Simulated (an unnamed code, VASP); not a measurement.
**Two plane-wave programs on TeAs**

```
Te As
1.0
     0.00000    2.73025    2.73025
     2.73025    0.00000    2.73025
     2.73025    2.73025    0.00000
Te As
1 1
Direct
  0.50000 0.50000 0.50000
  0.00000 0.00000 0.00000
```

Change from the starting cell: strain -0.080 along x and y, -0.080 along z.

Alike in both runs: task single point; functional PBEsol; k mesh 14 × 14 × 14; occupations gaussian, width 0.15 eV; no spin polarisation.

```csv
,VASP,unnamed code
version,VASP 6.6.1,unnamed code
potentials or method,"VASP PAW PBE potentials, release 64 (Te, As)","scalar-relativistic, plane waves, PAW"
plane-wave cutoff (eV),500,420
valence electrons in the cell,11,31
```

```tsv
	VASP	unnamed code	unnamed code less VASP
gap on the k mesh at the Fermi level (eV)	none	none	-
pressure (GPa)	23.6	23.0	-0.54
```

VASP's potentials were made for PBE, not for PBEsol. A gap of «none» marks a metal or a gap that the smearing closes. VASP's potentials hold 11 valence electrons a cell and the unnamed code's 31, so a difference there can come from the potentials and not from the codes.

Spin-orbit coupling is off throughout.

Time and hardware:

- unnamed code: 3.2 s of wall time on 1 thread of an Intel Xeon Platinum 8488C (Sapphire Rapids), started by `dft run input.yaml --threads 1 --pin off --max-ram 2560MiB --backend cpu --events-out ev --progress --plain --runs-dir out`.

Each time is that of a single run on a shared host, so it is rough. A time includes anything else that the run computed. The unnamed code was a development build. These times show the scale of the cost.
